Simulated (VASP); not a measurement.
# InF3 (R-3c) in VASP: single point with r2SCAN

Aim: the single point of InF3 with r2SCAN.

All numbers are computed with VASP 6.6.1; they aren't measurements. Logs are shortened: lines on timing, memory, paths and dates and some standing lists are left out, and cuts for length are marked.

## Step 1: The cell of the first run

Symmetry: R-3c, No. 167, trigonal system. The conventional cell has a = 5.298 Å, b = 5.298 Å, c = 14.601 Å, α = 90.00°, β = 90.00°, γ = 120.00°. Within 2.8 Å of In (site symmetry -3) lie 6 F at 2.08 Å. Within 2.8 Å of F (site symmetry 2) lie 2 In at 2.08 Å.

## Step 2: Single point, r2SCAN

Contents of POSCAR:

```
InF3
1.0
    2.6488367570      1.5293066147      4.8670944837
   -2.6488367570      1.5293066147      4.8670944837
    0.0000000000     -3.0586132294      4.8670944837
In F
2 6
Direct
    1.0000000000      1.0000000000      0.0000000000
    0.5000000000      0.5000000000      0.5000000000
    0.8828350200      0.2500000000      0.6171649800
    0.2500000000      0.6171649800      0.8828350200
    0.3828350200      0.1171649800      0.7500000000
    0.7500000000      0.3828350200      0.1171649800
    0.1171649800      0.7500000000      0.3828350200
    0.6171649800      0.8828350200      0.2500000000
```

Contents of INCAR.step1:

```
  PREC = Accurate
  ENCUT = 910
  ISMEAR = 0
  SIGMA = 0.02
  LREAL = False
  LASPH = True
  NELM = 120
  NBANDS = 44
  GGA = PE
  ALGO = Normal
  EDIFF = 1E-5
  LWAVE = True
  LCHARG = False
  GGA_COMPAT = False
```

Contents of INCAR.step2:

```
  PREC = Accurate
  ENCUT = 910
  EDIFF = 1E-6
  ISMEAR = 0
  SIGMA = 0.02
  LREAL = False
  LASPH = True
  NELM = 120
  ALGO = Normal
  ISIF = 2
  LWAVE = False
  LCHARG = False
  METAGGA = R2SCAN
  LMIXTAU = True
  NBANDS = 44
  ISTART = 1
  GGA_COMPAT = False
```

Contents of KPOINTS:

```
Automatic mesh
0
Gamma
  6 6 6
```

Potentials or basis: VASP PAW PBE potentials, release 64 (In_d, F_h).

Started as:

```console
> cat potpaw_PBE.64/In_d/POTCAR potpaw_PBE.64/F_h/POTCAR > POTCAR
> cp INCAR.step1 INCAR
> mpirun -np 1 vasp_std > vasp.out
> cp INCAR.step2 INCAR
> mpirun -np 1 vasp_std > vasp.out
```

OUTCAR:

```text
PREC = Accurate
   ENCUT = 910
   EDIFF = 1E-6
   ISMEAR = 0
   LREAL = False
   LASPH = True
   NELM = 120
   ISIF = 2
   METAGGA = R2SCAN
   ISTART = 1

 ion  position               nearest neighbor table
   1  0.000  0.000  0.000-   4 2.08   6 2.08   3 2.08   7 2.08   5 2.08   8 2.08   2 3.91   2 3.91
                             2 3.91   2 3.91   2 3.91   2 3.91
   2  0.500  0.500  0.500-   3 2.08   7 2.08   6 2.08   4 2.08   5 2.08   8 2.08   1 3.91   1 3.91
                             1 3.91   1 3.91   1 3.91   1 3.91
   3  0.883  0.250  0.617-   2 2.08   1 2.08
   4  0.250  0.617  0.883-   1 2.08   2 2.08
   5  0.383  0.117  0.750-   1 2.08   2 2.08
   6  0.750  0.383  0.117-   1 2.08   2 2.08
   7  0.117  0.750  0.383-   2 2.08   1 2.08
   8  0.617  0.883  0.250-   1 2.08   2 2.08

  LATTYP: Found a trigonal (rhomboedric) cell.
 ALAT       =     5.7483670377
 COS(alpha) =     0.5753301746

  Lattice vectors:

 A1 = (   2.6488367570,   1.5293066147,   4.8670944837)
 A2 = (  -2.6488367570,   1.5293066147,   4.8670944837)
 A3 = (   0.0000000000,  -3.0586132294,   4.8670944837)

Analysis of symmetry for initial positions (statically):
=====================================================================
 Subroutine PRICEL returns:
 Original cell was already a primitive cell.

 Routine SETGRP: Setting up the symmetry group for a
 trigonal (rhombohedral) supercell.

 Subroutine GETGRP returns: Found 12 space group operations
 (whereof  6 operations were pure point group operations)
 out of a pool of 12 trial point group operations.

The static configuration has the point symmetry S_6 .
 The point group associated with its full space group is D_3d.

Analysis of symmetry for dynamics (positions and initial velocities):
=====================================================================
 Subroutine PRICEL returns:
 Original cell was already a primitive cell.

 Routine SETGRP: Setting up the symmetry group for a
 trigonal (rhombohedral) supercell.

 Subroutine GETGRP returns: Found 12 space group operations
 (whereof  6 operations were pure point group operations)
 out of a pool of 12 trial point group operations.

The dynamic configuration has the point symmetry S_6 .
 The point group associated with its full space group is D_3d.

 Subroutine INISYM returns: Found 12 space group operations
 (whereof  6 operations are pure point group operations),
 and found     1 'primitive' translations

----------------------------------------------------------------------------------------

                                     Primitive cell

  volume of cell :     118.2962

  direct lattice vectors                    reciprocal lattice vectors
     2.648836757  1.529306615  4.867094484     0.188762104  0.108981852  0.068487130
    -2.648836757  1.529306615  4.867094484    -0.188762104  0.108981852  0.068487130
     0.000000000 -3.058613229  4.867094484     0.000000000 -0.217963703  0.068487130

  length of vectors
     5.748367038  5.748367038  5.748367038     0.228470267  0.228470267  0.228470267

  position of ions in fractional coordinates (direct lattice)
     0.000000000  0.000000000  0.000000000
     0.500000000  0.500000000  0.500000000
     0.882835020  0.250000000  0.617164980
     0.250000000  0.617164980  0.882835020
     0.382835020  0.117164980  0.750000000
     0.750000000  0.382835020  0.117164980
     0.117164980  0.750000000  0.382835020
     0.617164980  0.882835020  0.250000000

  ion indices of the primitive-cell ions
   primitive index   ion index
                 1           1
                 2           2
                 3           3
                 4           4
                 5           5
                 6           6
                 7           7
                 8           8

----------------------------------------------------------------------------------------

 KPOINTS: Automatic mesh

Automatic generation of k-mesh.
 Grid dimensions read from file:
 generate k-points for:    6    6    6

 Generating k-lattice:

  Cartesian coordinates                     Fractional coordinates (reciprocal lattice)
     0.031460351  0.018163642  0.011414522     0.166666667 -0.000000000  0.000000000
    -0.031460351  0.018163642  0.011414522    -0.000000000  0.166666667  0.000000000
     0.000000000 -0.036327284  0.011414522     0.000000000  0.000000000  0.166666667

  Length of vectors
     0.038078378  0.038078378  0.038078378

  Shift w.r.t. Gamma in fractional coordinates (k-lattice)
     0.000000000  0.000000000  0.000000000

 Subroutine IBZKPT returns following result:
 ===========================================

 Found     32 irreducible k-points:

 Following reciprocal coordinates:
            Coordinates               Weight
  0.000000  0.000000  0.000000      1.000000
  0.166667 -0.000000  0.000000      6.000000
  0.333333  0.000000  0.000000      6.000000
  0.500000  0.000000  0.000000      3.000000
  0.166667  0.166667  0.000000      6.000000
  0.333333  0.166667  0.000000     12.000000
[... 16 lines left out ...]
  0.500000  0.500000  0.166667      6.000000
 -0.333333  0.500000  0.166667     12.000000
 [... further k-points ...]
   k-points           NKPTS =     32   k-points in BZ     NKDIM =     32   number of bands    NBANDS=     44
   number of dos      NEDOS =    301   number of ions     NIONS =      8
   total plane-waves  NPLWV = 216000
   dimension x,y,z NGX =    60 NGY =   60 NGZ =   60
   dimension x,y,z NGXF=   120 NGYF=  120 NGZF=  120
   ions per type =               2   6
   NGX,Y,Z   is equivalent  to a cutoff of  17.35, 17.35, 17.35 a.u.
   NGXF,Y,Z  is equivalent  to a cutoff of  34.70, 34.70, 34.70 a.u.
 SYSTEM =  unknown system
   PREC   = accura    normal or accurate (medium, high low for compatibility)
   ISTART =      1    job   : 0-new  1-cont  2-samecut
   ICHARG =      0    charge: 1-file 2-atom 10-const
   ISPIN  =      1    spin polarized calculation?
   LNONCOLLINEAR =      F non collinear calculations
   LSORBIT =      F    spin-orbit coupling
   LASPH  =      T    aspherical Exc in radial PAW
   ENCUT  =  910.0 eV  66.88 Ry    8.18 a.u.  14.14 14.14 14.14*2*pi/ulx,y,z
   NELM   =    120;   NELMIN=  2; NELMDL=  0     # of ELM steps
   EDIFF  = 0.1E-05   stopping-criterion for ELM
   LREAL  =      F    real-space projection
   EDIFFG = 0.1E-04   stopping-criterion for IOM
   NSW    =      0    number of steps for IOM
   IBRION =     -1    ionic relax: 0-MD 1-quasi-New 2-CG
   NFREE  =      0    steps in history (QN), initial steepest desc. (CG)
   ISIF   =      2    stress and relaxation
   ISYM   =      2    0-nonsym 1-usesym 2-fastsym
   POTIM  = 0.5000    time-step for ionic-motion
   TEBEG  =    0.0;   TEEND  =   0.0 temperature during run
   PSTRESS=    0.0 pullay stress
   NELECT =      68.0000    total number of electrons
   NUPDOWN=      -1.0000    fix difference up-down
   EMIN   =  10.00;   EMAX   =-10.00  energy-range for DOS
   EFERMI =   0.00;   METHOD = LEGACY
   ISMEAR =     0;   SIGMA  =   0.02  broadening in eV -4-tet -1-fermi 0-gaus
   EFERMI_NEDOS =   21; number of points for ismear=-14 and -15
   IALGO  =     38    algorithm
   IMIX   =      4    mixing-type and parameters
     AMIX     =   0.40;   BMIX     =  1.00
     AMIX_MAG =   1.60;   BMIX_MAG =  1.00
  volume/ion in A,a.u.               =      14.79        99.79
  Fermi-wavevector in a.u.,A,eV,Ry     =   1.361197  2.572289 25.209641  1.852856
  Thomas-Fermi vector in A             =   2.487794
   LORBIT       =      0    0 simple, 1 ext, 2 COOP (PROOUT), +10 PAW based schemes
   METAGGA = R2SCAN    functional components
   LHFCALC =     F    Hartree Fock is set to
   AEXX    =    0.0000 exact exchange contribution
   IVDW    =     0    specifies the selected vdW correction
   LEPSILON=     F    determine dielectric tensor
   LRPA    =     F    only Hartree local field effects (RPA)
 non-spin polarized calculation
 Gauss-broadening in eV      SIGMA  =   0.02
  energy-cutoff  :      910.00
  volume of cell :      118.30
 maximum number of plane-waves:      7393
 NGX is ok and might be reduce to    60
   NGX = 29   NGY = 29   NGZ = 29

 number of electron      68.0000006 magnetization

 Free energy of the ion-electron system (eV)
  ---------------------------------------------------
  ext. energy  EPLUGINS =         0.00000000
  ---------------------------------------------------
  free energy    TOTEN  =       -86.09933772 eV

  energy without entropy =      -86.09933772  energy(sigma->0) =      -86.09933772

 E-fermi :  -1.2181     XC(G=0):  -9.7120

 val. band max:       -1.3228227278   @ k =   0.5000   0.5000   0.0000
 cond. band min:       3.8163406333   @ k =   0.0000   0.0000   0.0000
 fundamental gap:      5.1391633612
 Fermi energy:        -1.2181006831

 k-point     1 :       0.0000    0.0000    0.0000
  band No.  band energies     occupation
      1     -22.7551      2.00000
      2     -22.3515      2.00000
      3     -22.3515      2.00000
      4     -22.2394      2.00000
      5     -22.1765      2.00000
      6     -22.1765      2.00000
[... 36 lines left out ...]
     43      13.6510      0.00000
     44      13.9906      0.00000

 k-point     2 :       0.1667   -0.0000    0.0000
  band No.  band energies     occupation
      1     -22.7170      2.00000
      2     -22.3456      2.00000
      3     -22.3434      2.00000
      4     -22.2487      2.00000
      5     -22.2105      2.00000
      6     -22.1914      2.00000
[... 36 lines left out ...]
     43      13.5714      0.00000
     44      14.2722      0.00000

 k-point     3 :       0.3333    0.0000    0.0000
  band No.  band energies     occupation
      1     -22.6129      2.00000
      2     -22.3488      2.00000
      3     -22.3215      2.00000
      4     -22.2972      2.00000
      5     -22.2588      2.00000
      6     -22.2289      2.00000
[... 36 lines left out ...]
     43      13.7361      0.00000
     44      14.8805      0.00000

 k-point     4 :       0.5000    0.0000    0.0000
  band No.  band energies     occupation
      1     -22.4721      2.00000
      2     -22.4721      2.00000
      3     -22.2946      2.00000
      4     -22.2946      2.00000
      5     -22.2702      2.00000
      6     -22.2702      2.00000
[... 882 lines left out ...]
     43      14.2426      0.00000
     44      14.8585      0.00000

 k-point    23 :       0.5000    0.5000    0.1667
  band No.  band energies     occupation
      1     -22.5633      2.00000
      2     -22.4277      2.00000
      3     -22.3225      2.00000
      4     -22.2740      2.00000
      5     -22.2483      2.00000
      6     -22.2300      2.00000
[... 36 lines left out ...]
     43      14.2102      0.00000
     44      14.6748      0.00000

 k-point    24 :      -0.3333    0.5000    0.1667
  band No.  band energies     occupation
      1     -22.5257      2.00000
      2     -22.4493      2.00000
      3     -22.3186      2.00000
      4     -22.2794      2.00000
      5     -22.2540      2.00000
      6     -22.2397      2.00000
[... 36 lines left out ...]
     43      14.4396      0.00000
     44      14.6594      0.00000

 [... further k-points ...]

------------------------ aborting loop because EDIFF is reached ----------------------------------------

  FORCE on cell =-STRESS in cart. coord.  units (eV):
  Direction    XX          YY          ZZ          XY          YZ          ZX
  --------------------------------------------------------------------------------------
  -------------------------------------------------------------------------------------
  Total        0.2375060      0.2375060      0.2612879      0.0000000      0.0000000      0.0000000
  in kB        3.2167287      3.2167287      3.5388254      0.0000000      0.0000000      0.0000000
  external PRESSURE =       3.3240943 kB  Pullay stress =       0.0000000 kB

 VOLUME and BASIS-vectors are now :
 -----------------------------------------------------------------------------
  energy-cutoff  :      910.00
  volume of cell :      118.30
      direct lattice vectors                 reciprocal lattice vectors
     2.648836757  1.529306615  4.867094484     0.188762104  0.108981852  0.068487130
    -2.648836757  1.529306615  4.867094484    -0.188762104  0.108981852  0.068487130
     0.000000000 -3.058613229  4.867094484     0.000000000 -0.217963703  0.068487130

 POSITION                                       TOTAL-FORCE (eV/Angst)
 -----------------------------------------------------------------------------------
      0.00000      0.00000      0.00000         0.000000      0.000000      0.000000
      0.00000      0.00000      7.30064        -0.000000      0.000000      0.000000
      1.67628     -0.15522      8.51742         0.029098      0.050399      0.000000
     -0.97256     -1.37409      8.51742         0.029098     -0.050399      0.000000
      0.70372     -1.52931      6.08387         0.058196      0.000000     -0.000000
      0.97256      1.37409      6.08387        -0.029098      0.050399      0.000000
     -1.67628      0.15522      6.08387        -0.029098     -0.050399      0.000000
     -0.70372      1.52931      8.51742        -0.058196      0.000000     -0.000000
 -----------------------------------------------------------------------------------
    total drift:                                0.000000      0.000000     -0.000000

  FREE ENERGIE OF THE ION-ELECTRON SYSTEM (eV)
  ---------------------------------------------------
  free  energy   TOTEN  =       -86.0993377197 eV

  energy  without entropy=      -86.0993377197  energy(sigma->0) =      -86.09933772
```

It took 35 min on 1 thread of AMD EPYC 9R45 (Zen 5), shared host; peak memory 0.7 GiB.

What came out:

```yaml
Free_energy: -86.0993 eV
Pressure: 0.3 GPa
Largest_force: 0.058 eV/Å
Band_gap_on_the_k_mesh: 5.14 eV (least direct gap 5.19 eV)
```

Forces on the atoms (eV/Å):
```
In   0.000  0.000  0.000
In   0.000  0.000  0.000
F    0.029  0.050  0.000
F    0.029 -0.050  0.000
F    0.058  0.000  0.000
F   -0.029  0.050  0.000
F   -0.029 -0.050  0.000
F   -0.058  0.000  0.000
```

Caveat: the PAW data sets were made with another functional, which shifts forces and pressure a little; spin-orbit coupling is left out, which moves the levels of the heavy elements.
